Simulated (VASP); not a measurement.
Write the native input for VASP 6.6.1 that does the following.

```yaml
Task: single point
Functional: PBEsol
Potentials_or_basis: VASP PAW PBE potentials, release 64 (V_sv, Os)
Cutoff: 520 eV
k_mesh: 8 × 8 × 8
Occupations: methfessel-paxton, width 0.1 eV
Spin: collinear spin, ferromagnetic start
Starting_moments: "[1.5, 0.0] μB"
Dipole_correction: no
Further_INCAR_settings: ALGO = Normal; EDIFF = 1e-06; NBANDS = 22
```

The structure of VOs lies in POSCAR:

```
VOs
1.0
    2.9872823429      0.0000000000      0.0000000000
    0.0000000000      2.9872823429      0.0000000000
    0.0000000000      0.0000000000      2.9872823429
V Os
1 1
Direct
    0.0000000000      0.0000000000      0.0000000000
    0.5000000000      0.5000000000      0.5000000000
```

The input as run:

INCAR

```
PREC = Accurate
ENCUT = 520
EDIFF = 1E-6
ISMEAR = 1
SIGMA = 0.1
LREAL = F
LASPH = T
NELM = 150
ALGO = Normal
ISIF = 2
LWAVE = F
LCHARG = T
ISPIN = 2
MAGMOM = 1.5 0
LORBIT = 11
LMAXMIX = 4
GGA = PS
LELF = T
LVHAR = T
NBANDS = 22
```

KPOINTS

```
regular mesh
0
Gamma
  8 8 8
```

Potentials or basis: VASP PAW PBE potentials, release 64 (V_sv, Os).

Run with:

```console
$ cat potpaw_PBE.64/V_sv/POTCAR potpaw_PBE.64/Os/POTCAR > POTCAR
$ mpirun -np 1 vasp_std > vasp.out
```

Results of the run:

```json
{"Pressure": "0.5 GPa", "Net moment": "0.18 μB per cell", "Site moments": "V +0.17; Os +0.00 μB", "Valence electrons inside the program's atomic spheres": "V 11.71; Os 7.45"}
```

Caveat: the PAW data sets were made with another functional, which shifts forces and pressure a little.

Wall time 38 s on 1 thread of Oxide Virtual Turin-like Processor, with other jobs on the host, peak memory 0.13 GiB.
